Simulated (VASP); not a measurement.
# Ac (Fm-3m) in VASP: further runs

Runs on Ac. Level: PBE. Tasks: electric field gradients.

All numbers are computed with VASP 6.6.1; they aren't measurements. Logs are shortened: lines on timing, memory, paths and dates and some standing lists are left out, and cuts for length are marked.

## (1) The undisturbed crystal

It takes space group Fm-3m (No. 225, cubic). The conventional cell has a = 5.311 Å, b = 5.311 Å, c = 5.311 Å, α = 90.00°, β = 90.00°, γ = 90.00°. Ac (site symmetry m-3m) is surrounded by 12 Ac at 3.76 Å.

## (2) Electric field gradients, PBE (volume scaled by 0.95, crystal datasets)

The input, INCAR:

```
PREC     = Accurate       # precision mode
ENCUT    = 520            # plane-wave cutoff, eV
EDIFF    = 1E-8           # SCF threshold, eV
ISMEAR   = -1             # smearing method
SIGMA    = 0.05           # smearing width, eV
LREAL    = F              # projectors in reciprocal space
LASPH    = T              # aspherical terms in the spheres
NELM     = 80             # most SCF steps
ALGO     = Normal         # electronic algorithm
ISIF     = 2              # what is computed and relaxed
LWAVE    = F              # write WAVECAR
LCHARG   = F              # write CHGCAR
GGA      = PE             # functional
LEFG     = T            
NBANDS   = 12             # bands
```

The input, KPOINTS:

```
Automatic mesh
0
Gamma
  13 13 13
```

The input, POSCAR:

```
Ac
1.0
    0.0000000000      2.6104828288      2.6104828288
    2.6104828288      0.0000000000      2.6104828288
    2.6104828288      2.6104828288      0.0000000000
Ac
1
Direct
    0.0000000000      0.0000000000      0.0000000000
```

Potentials or basis: VASP PAW PBE potentials, release 64 (Ac).

Launch:

```
$ cat potpaw_PBE.64/Ac/POTCAR > POTCAR
$ mpirun -np 1 vasp_std > vasp.out
```

OUTCAR:

```text
PREC = Accurate
   ENCUT = 520
   EDIFF = 1E-8
   ISMEAR = -1
   LREAL = F
   LASPH = T
   NELM = 80
   ISIF = 2
   GGA = PE

 ion  position               nearest neighbor table
   1  0.000  0.000  0.000-

  LATTYP: Found a face centered cubic cell.
 ALAT       =     5.2209656576

  Lattice vectors:

 A1 = (   0.0000000000,   2.6104828288,   2.6104828288)
 A2 = (   2.6104828288,   0.0000000000,   2.6104828288)
 A3 = (   2.6104828288,   2.6104828288,   0.0000000000)

Analysis of symmetry for initial positions (statically):
=====================================================================
 Subroutine PRICEL returns:
 Original cell was already a primitive cell.

 Routine SETGRP: Setting up the symmetry group for a
 face centered cubic supercell.

 Subroutine GETGRP returns: Found 48 space group operations
 (whereof 48 operations were pure point group operations)
 out of a pool of 48 trial point group operations.

The static configuration has the point symmetry O_h .

Analysis of symmetry for dynamics (positions and initial velocities):
=====================================================================
 Subroutine PRICEL returns:
 Original cell was already a primitive cell.

 Routine SETGRP: Setting up the symmetry group for a
 face centered cubic supercell.

 Subroutine GETGRP returns: Found 48 space group operations
 (whereof 48 operations were pure point group operations)
 out of a pool of 48 trial point group operations.

The dynamic configuration has the point symmetry O_h .

 Subroutine INISYM returns: Found 48 space group operations
 (whereof 48 operations are pure point group operations),
 and found     1 'primitive' translations

----------------------------------------------------------------------------------------

                                     Primitive cell

  volume of cell :      35.5789

  direct lattice vectors                    reciprocal lattice vectors
     0.000000000  2.610482829  2.610482829    -0.191535449  0.191535449  0.191535449
     2.610482829  0.000000000  2.610482829     0.191535449 -0.191535449  0.191535449
     2.610482829  2.610482829  0.000000000     0.191535449  0.191535449 -0.191535449

  length of vectors
     3.691780221  3.691780221  3.691780221     0.331749129  0.331749129  0.331749129

  position of ions in fractional coordinates (direct lattice)
     0.000000000  0.000000000  0.000000000

  ion indices of the primitive-cell ions
   primitive index   ion index
                 1           1

----------------------------------------------------------------------------------------

 KPOINTS: Automatic mesh

Automatic generation of k-mesh.
 Grid dimensions read from file:
 generate k-points for:   13   13   13

 Generating k-lattice:

  Cartesian coordinates                     Fractional coordinates (reciprocal lattice)
    -0.014733496  0.014733496  0.014733496     0.076923077  0.000000000  0.000000000
     0.014733496 -0.014733496  0.014733496     0.000000000  0.076923077  0.000000000
     0.014733496  0.014733496 -0.014733496     0.000000000  0.000000000  0.076923077

  Length of vectors
     0.025519164  0.025519164  0.025519164

  Shift w.r.t. Gamma in fractional coordinates (k-lattice)
     0.000000000  0.000000000  0.000000000

 Subroutine IBZKPT returns following result:
 ===========================================

 Found     84 irreducible k-points:

 Following reciprocal coordinates:
            Coordinates               Weight
  0.000000  0.000000  0.000000      1.000000
  0.076923  0.000000  0.000000      8.000000
  0.153846  0.000000  0.000000      8.000000
  0.230769  0.000000  0.000000      8.000000
  0.307692  0.000000  0.000000      8.000000
  0.384615  0.000000  0.000000      8.000000
[... 16 lines left out ...]
  0.384615  0.153846  0.000000     24.000000
  0.461538  0.153846  0.000000     24.000000
 [... further k-points ...]
   k-points           NKPTS =     84   k-points in BZ     NKDIM =     84   number of bands    NBANDS=     12
   number of dos      NEDOS =    301   number of ions     NIONS =      1
   total plane-waves  NPLWV =  21952
   dimension x,y,z NGX =    28 NGY =   28 NGZ =   28
   dimension x,y,z NGXF=    56 NGYF=   56 NGZF=   56
   ions per type =               1
   NGX,Y,Z   is equivalent  to a cutoff of  12.61, 12.61, 12.61 a.u.
   NGXF,Y,Z  is equivalent  to a cutoff of  25.22, 25.22, 25.22 a.u.
 SYSTEM =  unknown system
   PREC   = accura    normal or accurate (medium, high low for compatibility)
   ISTART =      0    job   : 0-new  1-cont  2-samecut
   ICHARG =      2    charge: 1-file 2-atom 10-const
   ISPIN  =      1    spin polarized calculation?
   LNONCOLLINEAR =      F non collinear calculations
   LSORBIT =      F    spin-orbit coupling
   LASPH  =      T    aspherical Exc in radial PAW
   ENCUT  =  520.0 eV  38.22 Ry    6.18 a.u.   6.86  6.86  6.86*2*pi/ulx,y,z
   NELM   =     80;   NELMIN=  2; NELMDL= -5     # of ELM steps
   EDIFF  = 0.1E-07   stopping-criterion for ELM
   LREAL  =      F    real-space projection
   EDIFFG = 0.1E-06   stopping-criterion for IOM
   NSW    =      0    number of steps for IOM
   IBRION =     -1    ionic relax: 0-MD 1-quasi-New 2-CG
   NFREE  =      0    steps in history (QN), initial steepest desc. (CG)
   ISIF   =      2    stress and relaxation
   ISYM   =      2    0-nonsym 1-usesym 2-fastsym
   POTIM  = 0.5000    time-step for ionic-motion
   TEBEG  =    0.0;   TEEND  =   0.0 temperature during run
   PSTRESS=    0.0 pullay stress
   NELECT =      11.0000    total number of electrons
   NUPDOWN=      -1.0000    fix difference up-down
   EMIN   =  10.00;   EMAX   =-10.00  energy-range for DOS
   EFERMI =   0.00;   METHOD = LEGACY
   ISMEAR =    -1;   SIGMA  =   0.05  broadening in eV -4-tet -1-fermi 0-gaus
   EFERMI_NEDOS =   21; number of points for ismear=-14 and -15
   IALGO  =     38    algorithm
   IMIX   =      4    mixing-type and parameters
     AMIX     =   0.40;   BMIX     =  1.00
     AMIX_MAG =   1.60;   BMIX_MAG =  1.00
  volume/ion in A,a.u.               =      35.58       240.10
  Fermi-wavevector in a.u.,A,eV,Ry     =   1.106985  2.091897 16.672780  1.225415
  Thomas-Fermi vector in A             =   2.243493
   LORBIT       =      0    0 simple, 1 ext, 2 COOP (PROOUT), +10 PAW based schemes
   GGA     = PE    functional components
   LHFCALC =     F    Hartree Fock is set to
   AEXX    =    0.0000 exact exchange contribution
   IVDW    =     0    specifies the selected vdW correction
   LEPSILON=     F    determine dielectric tensor
   LRPA    =     F    only Hartree local field effects (RPA)
 non-spin polarized calculation
  energy-cutoff  :      520.00
  volume of cell :       35.58
 maximum number of plane-waves:       972
   NGX = 13   NGY = 13   NGZ = 13

 number of electron      10.9999999 magnetization

 Free energy of the ion-electron system (eV)
  ---------------------------------------------------
  ext. energy  EPLUGINS =         0.00000000
  ---------------------------------------------------
  free energy    TOTEN  =        -3.83503240 eV

  energy without entropy =       -3.82460255  energy(sigma->0) =       -3.82981748

 E-fermi :   8.1581     XC(G=0): -10.4092

 val. band max:        8.0964230498   @ k =  -0.1538   0.2308   0.0769
 cond. band min:       8.1788163535   @ k =   0.4615   0.2308   0.0769
 fundamental gap:      0.0823933037
 Fermi energy:         8.1580895135

 k-point     1 :       0.0000    0.0000    0.0000
  band No.  band energies     occupation
      1     -27.1561      2.00000
      2      -5.7765      2.00000
      3      -5.7765      2.00000
      4      -5.7765      2.00000
      5       3.8734      2.00000
      6       9.8799      0.00000
      7       9.8799      0.00000
      8       9.8799      0.00000
      9      10.4881      0.00000
     10      12.3107      0.00000
     11      12.3107      0.00000
     12      12.3107      0.00000

 k-point     2 :       0.0769    0.0000    0.0000
  band No.  band energies     occupation
      1     -27.1427      2.00000
      2      -5.9614      2.00000
      3      -5.7957      2.00000
      4      -5.7957      2.00000
      5       4.1413      2.00000
      6       9.3207      0.00000
      7       9.9501      0.00000
      8       9.9501      0.00000
      9      11.1497      0.00000
     10      12.0438      0.00000
     11      12.0438      0.00000
     12      12.2397      0.00000
[... 316 lines left out ...]
 k-point    24 :       0.4615    0.1538    0.0000
  band No.  band energies     occupation
      1     -26.9075      2.00000
      2      -7.9729      2.00000
      3      -6.4207      2.00000
      4      -6.2399      2.00000
      5       6.4620      2.00000
      6       8.3669      0.03025
      7       9.8485      0.00000
      8      10.2799      0.00000
      9      12.1867      0.00000
     10      12.5278      0.00000
     11      12.7675      0.00000
     12      14.3322      0.00000

 [... further k-points ...]

------------------------ aborting loop because EDIFF is reached ----------------------------------------

  FORCE on cell =-STRESS in cart. coord.  units (eV):
  Direction    XX          YY          ZZ          XY          YZ          ZX
  --------------------------------------------------------------------------------------
  -------------------------------------------------------------------------------------
  Total        1.8720774      1.8720774      1.8720774      0.0000000      0.0000000     -0.0000000
  in kB       84.3027721     84.3027721     84.3027721      0.0000000      0.0000000     -0.0000000
  external PRESSURE =      84.3027721 kB  Pullay stress =       0.0000000 kB

 VOLUME and BASIS-vectors are now :
 -----------------------------------------------------------------------------
  energy-cutoff  :      520.00
  volume of cell :       35.58
      direct lattice vectors                 reciprocal lattice vectors
     0.000000000  2.610482829  2.610482829    -0.191535449  0.191535449  0.191535449
     2.610482829  0.000000000  2.610482829     0.191535449 -0.191535449  0.191535449
     2.610482829  2.610482829  0.000000000     0.191535449  0.191535449 -0.191535449

 POSITION                                       TOTAL-FORCE (eV/Angst)
 -----------------------------------------------------------------------------------
      0.00000      0.00000      0.00000        -0.000000      0.000000     -0.000000
 -----------------------------------------------------------------------------------
    total drift:                                0.000000      0.000000      0.000000

  FREE ENERGIE OF THE ION-ELECTRON SYSTEM (eV)
  ---------------------------------------------------
  free  energy   TOTEN  =        -3.8350324026 eV

  energy  without entropy=       -3.8246025532  energy(sigma->0) =       -3.82981748

 Electric field gradients (V/A^2)
---------------------------------------------------------------------
 ion       V_xx      V_yy      V_zz      V_xy      V_xz      V_yz
---------------------------------------------------------------------
   1       0.000     0.000    -0.000     0.000     0.000     0.000
---------------------------------------------------------------------

 Electric field gradients after diagonalization (V/A^2)
 (convention: |V_zz| > |V_xx| > |V_yy|)
----------------------------------------------------------------------
 ion       V_xx      V_yy      V_zz     asymmetry (V_yy - V_xx)/ V_zz
----------------------------------------------------------------------
   1      -0.000    -0.000     0.000       0.000
----------------------------------------------------------------------

           NMR quadrupolar parameters

 Cq : quadrupolar parameter    Cq=e*Q*V_zz/h
 eta: asymmetry parameters     (V_yy - V_xx)/ V_zz
 Q  : nuclear electric quadrupole moment in mb (millibarn)
----------------------------------------------------------------------
 ion       Cq(MHz)       eta       Q (mb)
----------------------------------------------------------------------
   1       0.000       0.000       1.000
----------------------------------------------------------------------
```

Run time: 19 s. Hardware: 1 thread of Intel Xeon 6975P-C (Granite Rapids), shared host; peak memory 0.19 GiB.

What came out:

* Free energy: -3.8350 eV
* Pressure: 8.4 GPa
* Band gap on the k mesh: none (metal or under the smearing width)

Levels at points of the mesh, in eV from the Fermi level:
| k point | band 1 | band 2 | band 3 | band 4 | band 5 | band 6 | band 7 | band 8 | band 9 | band 10 |
| --- | --- | --- | --- | --- | --- | --- | --- | --- | --- | --- |
| (0.00, 0.00, 0.00) | -35.31 | -13.93 | -13.93 | -13.93 | -4.28 | 1.72 | 1.72 | 1.72 | 2.33 | 4.15 |

Electric field gradients, principal values (V/Å²):
| atom | Vxx | Vyy | Vzz |
| --- | --- | --- | --- |
| 1 Ac | 0.000 | 0.000 | 0.000 |

Caveat: spin-orbit coupling is left out, which moves the levels of the heavy elements.

## (3) Electric field gradients, PBE (xy shear strain of -4 %, crystal datasets)

The input, INCAR:

```
SYSTEM = Ac
PREC     = Accurate       ! precision mode
ENCUT    = 520            ! plane-wave cutoff, eV
EDIFF    = 1E-8           ! SCF threshold, eV
ISMEAR   = -1             ! smearing method
SIGMA    = 0.05           ! smearing width, eV
LREAL    = .False.        ! projectors in reciprocal space
LASPH    = .True.         ! aspherical terms in the spheres
NELM     = 100            ! most SCF steps
ALGO     = Fast           ! electronic algorithm
ISIF     = 2              ! what is computed and relaxed
LWAVE    = .False.        ! write WAVECAR
LCHARG   = .False.        ! write CHGCAR
GGA      = PE             ! functional
LEFG     = .True.       
NBANDS   = 12             ! bands
```

The input, KPOINTS:

```
Automatic mesh
0
Gamma
  13 13 13
  0 0 0
```

The input, POSCAR:

```
Ac
1.0
   -0.0531100000      2.6555000000      2.6555000000
    2.6555000000     -0.0531100000      2.6555000000
    2.6023900000      2.6023900000      0.0000000000
Ac
1
Direct
    0.0000000000      0.0000000000      0.0000000000
```

Potentials or basis: VASP PAW PBE potentials, release 64 (Ac).

Launch:

```
$ cat potpaw_PBE.64/Ac/POTCAR > POTCAR
$ mpirun -np 1 vasp_std > vasp.out
```

OUTCAR:

```text
SYSTEM = Ac
   PREC = Accurate
   ENCUT = 520
   EDIFF = 1E-8
   ISMEAR = -1
   LREAL = .False.
   LASPH = .True.
   NELM = 100
   ISIF = 2
   GGA = PE

 ion  position               nearest neighbor table
   1  0.000  0.000  0.000-

  LATTYP: Found a body centered orthorhombic cell.
 ALAT       =     3.6803352326
 B/A-ratio  =     1.0408163265
 C/A-ratio  =     1.4430750636

  Lattice vectors:

 A1 = (   0.0531100000,  -2.6555000000,  -2.6555000000)
 A2 = (  -0.0531100000,   2.6555000000,  -2.6555000000)
 A3 = (   2.6555000000,  -0.0531100000,   2.6555000000)

Analysis of symmetry for initial positions (statically):
=====================================================================
 Subroutine PRICEL returns:
 Original cell was already a primitive cell.

 Routine SETGRP: Setting up the symmetry group for a
 body centered orthorhombic supercell.

[... 542 lines left out ...]
  external PRESSURE =      62.2256185 kB  Pullay stress =       0.0000000 kB

 VOLUME and BASIS-vectors are now :
 -----------------------------------------------------------------------------
  energy-cutoff  :      520.00
  volume of cell :       37.44
      direct lattice vectors                 reciprocal lattice vectors
    -0.053110000  2.655500000  2.655500000    -0.184596527  0.184596527  0.188288458
     2.655500000 -0.053110000  2.655500000     0.184596527 -0.184596527  0.188288458
     2.602390000  2.602390000  0.000000000     0.192131080  0.192131080 -0.188288458

 POSITION                                       TOTAL-FORCE (eV/Angst)
 -----------------------------------------------------------------------------------
      0.00000      0.00000      0.00000        -0.000000      0.000000      0.000000
 -----------------------------------------------------------------------------------
    total drift:                               -0.000000      0.000000      0.000000

  FREE ENERGIE OF THE ION-ELECTRON SYSTEM (eV)
  ---------------------------------------------------
  free  energy   TOTEN  =        -3.9121644910 eV

  energy  without entropy=       -3.8991359946  energy(sigma->0) =       -3.90565024

 Electric field gradients (V/A^2)
---------------------------------------------------------------------
 ion       V_xx      V_yy      V_zz      V_xy      V_xz      V_yz
---------------------------------------------------------------------
   1       0.599     0.599    -1.199    65.997     0.000     0.000
---------------------------------------------------------------------

 Electric field gradients after diagonalization (V/A^2)
 (convention: |V_zz| > |V_xx| > |V_yy|)
----------------------------------------------------------------------
 ion       V_xx      V_yy      V_zz     asymmetry (V_yy - V_xx)/ V_zz
----------------------------------------------------------------------
   1     -65.397    -1.199    66.596       0.964
----------------------------------------------------------------------

           NMR quadrupolar parameters

 Cq : quadrupolar parameter    Cq=e*Q*V_zz/h
 eta: asymmetry parameters     (V_yy - V_xx)/ V_zz
 Q  : nuclear electric quadrupole moment in mb (millibarn)
----------------------------------------------------------------------
 ion       Cq(MHz)       eta       Q (mb)
----------------------------------------------------------------------
   1       0.161       0.964       1.000
----------------------------------------------------------------------
```

Wall time 3.5 min (1 thread of AMD EPYC 9R45 (Zen 5), shared host); peak memory 0.29 GiB.

What came out:

```
Free energy            : -3.9122 eV
Pressure               : 6.2 GPa
Band gap on the k mesh : none (metal or under the smearing width)
```

Electric field gradients, principal values (V/Å²):
| atom | Vxx | Vyy | Vzz |
| --- | --- | --- | --- |
| 1 Ac | -1.199 | -65.397 | 66.596 |

Caveat: spin-orbit coupling is left out, which moves the levels of the heavy elements.
